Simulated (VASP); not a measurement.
A run of VASP 6.6.1 is set up as follows.

File INCAR:

```
SYSTEM = B2W
  ALGO = Normal
  EDIFF = 1E-6
  ENCUT = 520
  GGA = PS
  ISIF = 2
  ISMEAR = -1
  LASPH = .True.
  LCHARG = .False.
  LREAL = .False.
  LWAVE = .False.
  NBANDS = 17
  NELM = 80
  PREC = Accurate
  SIGMA = 0.05
```

Contents of KPOINTS:

```
k-points
0
Gamma
  14 14 12
  0 0 0
```

File POSCAR:

```
B2W
1.0
    3.0119508823      0.0000000000      0.0000000000
   -1.5059754411      2.6084259790      0.0000000000
    0.0000000000      0.0000000000      3.3126848888
B W
2 1
Direct
    0.3333333333      0.6666666667      0.5000000000
    0.6666666667      0.3333333333      0.5000000000
    0.0000000000      0.0000000000      0.0000000000
```

Potentials or basis: VASP PAW PBE potentials, release 64 (B, W_sv).

Command:

```sh
$ cat potpaw_PBE.64/B/POTCAR potpaw_PBE.64/W_sv/POTCAR > POTCAR
$ mpirun -np 1 vasp_std > vasp.out
```

(1) Predict the pressure.

(2) Predict the band gap on the k mesh.

Results:

(1) 0.8 GPa.

(2) zero (band 10 reaches 13.48 eV, above the bottom of band 11 at 9.97 eV).

Caveat: the PAW data sets were made with another functional, which shifts forces and pressure a little; spin-orbit coupling is left out, which moves the levels of the heavy elements.

Cost: the PBEsol single point behind this (3 atoms in its input) needed 29 s (wall time) on one MPI rank of Intel Xeon 6975P-C (Granite Rapids). The host was shared with other jobs.
